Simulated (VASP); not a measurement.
# Cr3Ni (Pm-3m) in VASP: single point with LDA

Aim: the single point of Cr3Ni with LDA.

Everything below comes from runs of VASP 6.6.1. Logs are shortened: lines on timing, memory, paths and dates and some standing lists are left out, and cuts for length are marked.

## Step 1: The cell of the first run

The structure is cubic, space group Pm-3m (No. 221). Conventional cell: a = 3.569 Å, b = 3.569 Å, c = 3.569 Å, α = 90.00°, β = 90.00°, γ = 90.00°. Cr (site symmetry 4/mmm) has 8 Cr at 2.52 Å and 4 Ni at 2.52 Å within 3.3 Å. Within 3.3 Å of Ni (site symmetry m-3m) lie 12 Cr at 2.52 Å.

## Step 2: Single point, LDA, collinear spin, ferromagnetic start

INCAR

```
SYSTEM = Cr3Ni
  PREC = Accurate
  ENCUT = 600
  EDIFF = 1E-6
  ISMEAR = -1
  SIGMA = 0.1
  LREAL = .False.
  LASPH = .True.
  NELM = 200
  ALGO = Normal
  ISIF = 2
  LWAVE = .False.
  LCHARG = .False.
  ISPIN = 2
  MAGMOM = 3 3 3 1.5
  LORBIT = 11
  LMAXMIX = 4
  NBANDS = 35
  GGA_COMPAT = .False.
```

KPOINTS

```
regular mesh
0
Gamma
  7 7 7
  0 0 0
```

POSCAR

```
Cr3Ni
1.0
    3.5692710000      0.0000000000      0.0000000000
    0.0000000000      3.5692710000      0.0000000000
    0.0000000000      0.0000000000      3.5692710000
Cr Ni
3 1
Direct
    0.0000000000      0.5000000000      0.5000000000
    0.5000000000      0.0000000000      0.5000000000
    0.5000000000      0.5000000000      0.0000000000
    0.0000000000      0.0000000000      0.0000000000
```

Potentials or basis: VASP PAW LDA potentials, release 64 (Cr_pv, Ni).

On the command line:

```
$ cat potpaw_LDA.64/Cr_pv/POTCAR potpaw_LDA.64/Ni/POTCAR > POTCAR
$ mpirun -np 1 vasp_std > vasp.out
```

OUTCAR:

```text
SYSTEM = Cr3Ni
   PREC = Accurate
   ENCUT = 600
   EDIFF = 1E-6
   ISMEAR = -1
   LREAL = .False.
   LASPH = .True.
   NELM = 200
   ISIF = 2
   ISPIN = 2
   LORBIT = 11

 ion  position               nearest neighbor table
   1  0.000  0.500  0.500-   2 2.52   3 2.52   4 2.52   3 2.52   4 2.52   2 2.52   4 2.52   4 2.52
                             2 2.52   3 2.52   3 2.52   2 2.52
   2  0.500  0.000  0.500-   1 2.52   3 2.52   4 2.52   3 2.52   4 2.52   1 2.52   3 2.52   3 2.52
                             1 2.52   4 2.52   4 2.52   1 2.52
   3  0.500  0.500  0.000-   1 2.52   2 2.52   4 2.52   1 2.52   2 2.52   2 2.52   4 2.52   2 2.52
                             1 2.52   4 2.52   1 2.52   4 2.52
   4  0.000  0.000  0.000-   1 2.52   2 2.52   3 2.52   1 2.52   2 2.52   1 2.52   3 2.52   1 2.52
                             2 2.52   3 2.52   2 2.52   3 2.52

  LATTYP: Found a simple cubic cell.
 ALAT       =     3.5692710000

  Lattice vectors:

 A1 = (   3.5692710000,   0.0000000000,   0.0000000000)
 A2 = (   0.0000000000,   3.5692710000,   0.0000000000)
 A3 = (   0.0000000000,   0.0000000000,   3.5692710000)

Analysis of symmetry for initial positions (statically):
=====================================================================
 Subroutine PRICEL returns:
 Original cell was already a primitive cell.

 Routine SETGRP: Setting up the symmetry group for a
 simple cubic supercell.

 Subroutine GETGRP returns: Found 48 space group operations
 (whereof 48 operations were pure point group operations)
 out of a pool of 48 trial point group operations.

The static configuration has the point symmetry O_h .

Analysis of symmetry for dynamics (positions and initial velocities):
=====================================================================
 Subroutine PRICEL returns:
 Original cell was already a primitive cell.

 Routine SETGRP: Setting up the symmetry group for a
 simple cubic supercell.

 Subroutine GETGRP returns: Found 48 space group operations
 (whereof 48 operations were pure point group operations)
 out of a pool of 48 trial point group operations.

The dynamic configuration has the point symmetry O_h .

Analysis of structural, dynamic, and magnetic symmetry:
=====================================================================
 Subroutine PRICEL returns:
 Original cell was already a primitive cell.

 Routine SETGRP: Setting up the symmetry group for a
 simple cubic supercell.

 Subroutine GETGRP returns: Found 48 space group operations
 (whereof 48 operations were pure point group operations)
 out of a pool of 48 trial point group operations.

The overall configuration has the point symmetry O_h .

 Subroutine INISYM returns: Found 48 space group operations
 (whereof 48 operations are pure point group operations),
 and found     1 'primitive' translations

----------------------------------------------------------------------------------------

                                     Primitive cell

  volume of cell :      45.4714

  direct lattice vectors                    reciprocal lattice vectors
     3.569271000  0.000000000  0.000000000     0.280169256  0.000000000  0.000000000
     0.000000000  3.569271000  0.000000000     0.000000000  0.280169256  0.000000000
     0.000000000  0.000000000  3.569271000     0.000000000  0.000000000  0.280169256

  length of vectors
     3.569271000  3.569271000  3.569271000     0.280169256  0.280169256  0.280169256

  position of ions in fractional coordinates (direct lattice)
     0.000000000  0.500000000  0.500000000
     0.500000000  0.000000000  0.500000000
     0.500000000  0.500000000  0.000000000
     0.000000000  0.000000000  0.000000000

  ion indices of the primitive-cell ions
   primitive index   ion index
                 1           1
                 2           2
                 3           3
                 4           4

----------------------------------------------------------------------------------------

 KPOINTS: regular mesh

Automatic generation of k-mesh.
 Grid dimensions read from file:
 generate k-points for:    7    7    7

 Generating k-lattice:

  Cartesian coordinates                     Fractional coordinates (reciprocal lattice)
     0.040024179  0.000000000  0.000000000     0.142857143  0.000000000  0.000000000
     0.000000000  0.040024179  0.000000000     0.000000000  0.142857143  0.000000000
     0.000000000  0.000000000  0.040024179     0.000000000  0.000000000  0.142857143

  Length of vectors
     0.040024179  0.040024179  0.040024179

  Shift w.r.t. Gamma in fractional coordinates (k-lattice)
     0.000000000  0.000000000  0.000000000

 Subroutine IBZKPT returns following result:
 ===========================================

 Found     20 irreducible k-points:

 Following reciprocal coordinates:
            Coordinates               Weight
  0.000000  0.000000  0.000000      1.000000
  0.142857  0.000000  0.000000      6.000000
  0.285714  0.000000  0.000000      6.000000
  0.428571  0.000000  0.000000      6.000000
  0.142857  0.142857  0.000000     12.000000
  0.285714  0.142857  0.000000     24.000000
[... 12 lines left out ...]
  0.428571  0.428571  0.285714     24.000000
  0.428571  0.428571  0.428571      8.000000
   k-points           NKPTS =     20   k-points in BZ     NKDIM =     20   number of bands    NBANDS=     35
   number of dos      NEDOS =    301   number of ions     NIONS =      4
   total plane-waves  NPLWV =  27000
   dimension x,y,z NGX =    30 NGY =   30 NGZ =   30
   dimension x,y,z NGXF=    60 NGYF=   60 NGZF=   60
   ions per type =               3   1
   NGX,Y,Z   is equivalent  to a cutoff of  13.97, 13.97, 13.97 a.u.
   NGXF,Y,Z  is equivalent  to a cutoff of  27.95, 27.95, 27.95 a.u.
 SYSTEM =  Cr3Ni
   PREC   = accura    normal or accurate (medium, high low for compatibility)
   ISTART =      0    job   : 0-new  1-cont  2-samecut
   ICHARG =      2    charge: 1-file 2-atom 10-const
   ISPIN  =      2    spin polarized calculation?
   LNONCOLLINEAR =      F non collinear calculations
   LSORBIT =      F    spin-orbit coupling
   LASPH  =      T    aspherical Exc in radial PAW
   ENCUT  =  600.0 eV  44.10 Ry    6.64 a.u.   7.13  7.13  7.13*2*pi/ulx,y,z
   NELM   =    200;   NELMIN=  2; NELMDL= -5     # of ELM steps
   EDIFF  = 0.1E-05   stopping-criterion for ELM
   LREAL  =      F    real-space projection
   EDIFFG = 0.1E-04   stopping-criterion for IOM
   NSW    =      0    number of steps for IOM
   IBRION =     -1    ionic relax: 0-MD 1-quasi-New 2-CG
   NFREE  =      0    steps in history (QN), initial steepest desc. (CG)
   ISIF   =      2    stress and relaxation
   ISYM   =      2    0-nonsym 1-usesym 2-fastsym
   POTIM  = 0.5000    time-step for ionic-motion
   TEBEG  =    0.0;   TEEND  =   0.0 temperature during run
   PSTRESS=    0.0 pullay stress
   NELECT =      46.0000    total number of electrons
   NUPDOWN=      -1.0000    fix difference up-down
   EMIN   =  10.00;   EMAX   =-10.00  energy-range for DOS
   EFERMI =   0.00;   METHOD = LEGACY
   ISMEAR =    -1;   SIGMA  =   0.10  broadening in eV -4-tet -1-fermi 0-gaus
   EFERMI_NEDOS =   21; number of points for ismear=-14 and -15
   IALGO  =     38    algorithm
   IMIX   =      4    mixing-type and parameters
     AMIX     =   0.40;   BMIX     =  1.00
     AMIX_MAG =   1.60;   BMIX_MAG =  1.00
  volume/ion in A,a.u.               =      11.37        76.71
  Fermi-wavevector in a.u.,A,eV,Ry     =   1.643418  3.105609 36.746903  2.700821
  Thomas-Fermi vector in A             =   2.733555
   LORBIT       =     11    0 simple, 1 ext, 2 COOP (PROOUT), +10 PAW based schemes
   GGA     = CA    functional components
   LHFCALC =     F    Hartree Fock is set to
   AEXX    =    0.0000 exact exchange contribution
   IVDW    =     0    specifies the selected vdW correction
   LEPSILON=     F    determine dielectric tensor
   LRPA    =     F    only Hartree local field effects (RPA)
 spin polarized calculation
  energy-cutoff  :      600.00
  volume of cell :       45.47
 maximum number of plane-waves:      1530
 NGX is ok and might be reduce to    30
   NGX = 15   NGY = 15   NGZ = 15

 number of electron      45.9999978 magnetization       0.0050603

 number of electron      45.9999977 magnetization      -0.0002028

 Free energy of the ion-electron system (eV)
  ---------------------------------------------------
  ext. energy  EPLUGINS =         0.00000000
  ---------------------------------------------------
  free energy    TOTEN  =       -37.87705654 eV

  energy without entropy =      -37.70874875  energy(sigma->0) =      -37.79290265

 E-fermi :  10.2344     XC(G=0): -13.9136

 val. band max:       10.2326623437   @ k =   0.4286   0.1429   0.1429
 cond. band min:      10.2374962998   @ k =   0.1429   0.0000   0.0000
 fundamental gap:      0.0048339562
 Fermi energy:        10.2343823173

 spin component 1

 k-point     1 :       0.0000    0.0000    0.0000
  band No.  band energies     occupation
      1     -32.5299      1.00000
      2     -32.5299      1.00000
      3     -32.5299      1.00000
      4     -32.1356      1.00000
      5     -32.1356      1.00000
      6     -32.1356      1.00000
[... 749 lines left out ...]
     34      15.9198      0.00000
     35      15.9204      0.00000
 Fermi energy:        10.2343823173

 spin component 2

 k-point     1 :       0.0000    0.0000    0.0000
  band No.  band energies     occupation
      1     -32.5301      1.00000
      2     -32.5301      1.00000
      3     -32.5301      1.00000
      4     -32.1357      1.00000
      5     -32.1357      1.00000
      6     -32.1357      1.00000
[... 749 lines left out ...]
     34      15.9197      0.00000
     35      15.9202      0.00000

------------------------ aborting loop because EDIFF is reached ----------------------------------------

  FORCE on cell =-STRESS in cart. coord.  units (eV):
  Direction    XX          YY          ZZ          XY          YZ          ZX
  --------------------------------------------------------------------------------------
  -------------------------------------------------------------------------------------
  Total       -4.4772656     -4.4772656     -4.4772656      0.0000000      0.0000000     -0.0000000
  in kB     -157.7556299   -157.7556299   -157.7556299      0.0000000      0.0000000     -0.0000000
  external PRESSURE =    -157.7556299 kB  Pullay stress =       0.0000000 kB

 VOLUME and BASIS-vectors are now :
 -----------------------------------------------------------------------------
  energy-cutoff  :      600.00
  volume of cell :       45.47
      direct lattice vectors                 reciprocal lattice vectors
     3.569271000  0.000000000  0.000000000     0.280169256  0.000000000  0.000000000
     0.000000000  3.569271000  0.000000000     0.000000000  0.280169256  0.000000000
     0.000000000  0.000000000  3.569271000     0.000000000  0.000000000  0.280169256

 POSITION                                       TOTAL-FORCE (eV/Angst)
 -----------------------------------------------------------------------------------
      0.00000      1.78464      1.78464         0.000000      0.000000      0.000000
      1.78464      0.00000      1.78464         0.000000      0.000000      0.000000
      1.78464      1.78464      0.00000         0.000000      0.000000      0.000000
      0.00000      0.00000      0.00000         0.000000      0.000000      0.000000
 -----------------------------------------------------------------------------------
    total drift:                                0.000000      0.000000     -0.000000

  FREE ENERGIE OF THE ION-ELECTRON SYSTEM (eV)
  ---------------------------------------------------
  free  energy   TOTEN  =       -37.8770565416 eV

  energy  without entropy=      -37.7087487533  energy(sigma->0) =      -37.79290265

 total charge

# of ion       s       p       d       tot
------------------------------------------
    1        0.417   6.357   4.230  11.004
    2        0.417   6.357   4.230  11.004
    3        0.417   6.357   4.230  11.004
    4        0.583   0.648   8.311   9.542
--------------------------------------------------
tot          1.834  19.719  21.002  42.555

 magnetization (x)

# of ion       s       p       d       tot
------------------------------------------
    1        0.000   0.000  -0.000  -0.000
    2        0.000   0.000  -0.000  -0.000
    3        0.000   0.000  -0.000  -0.000
    4        0.000   0.000   0.000   0.000
--------------------------------------------------
tot          0.000   0.000  -0.000  -0.000
```

It took 87 s on 1 thread of Intel Xeon 8481C, shared host; peak memory 0.19 GiB.

What came out:

| Item | Value |
| --- | --- |
| Free energy | -37.8771 eV |
| Pressure | -15.8 GPa |
| Band gap on the k mesh | zero (filled and empty bands overlap) |
| Net moment | 0.00 μB per cell |
| Valence electrons inside the program's atomic spheres | Cr 11.00; Ni 9.54 |

Caveat: the cell stands under tension; the moments typed at the start vanished in this run.
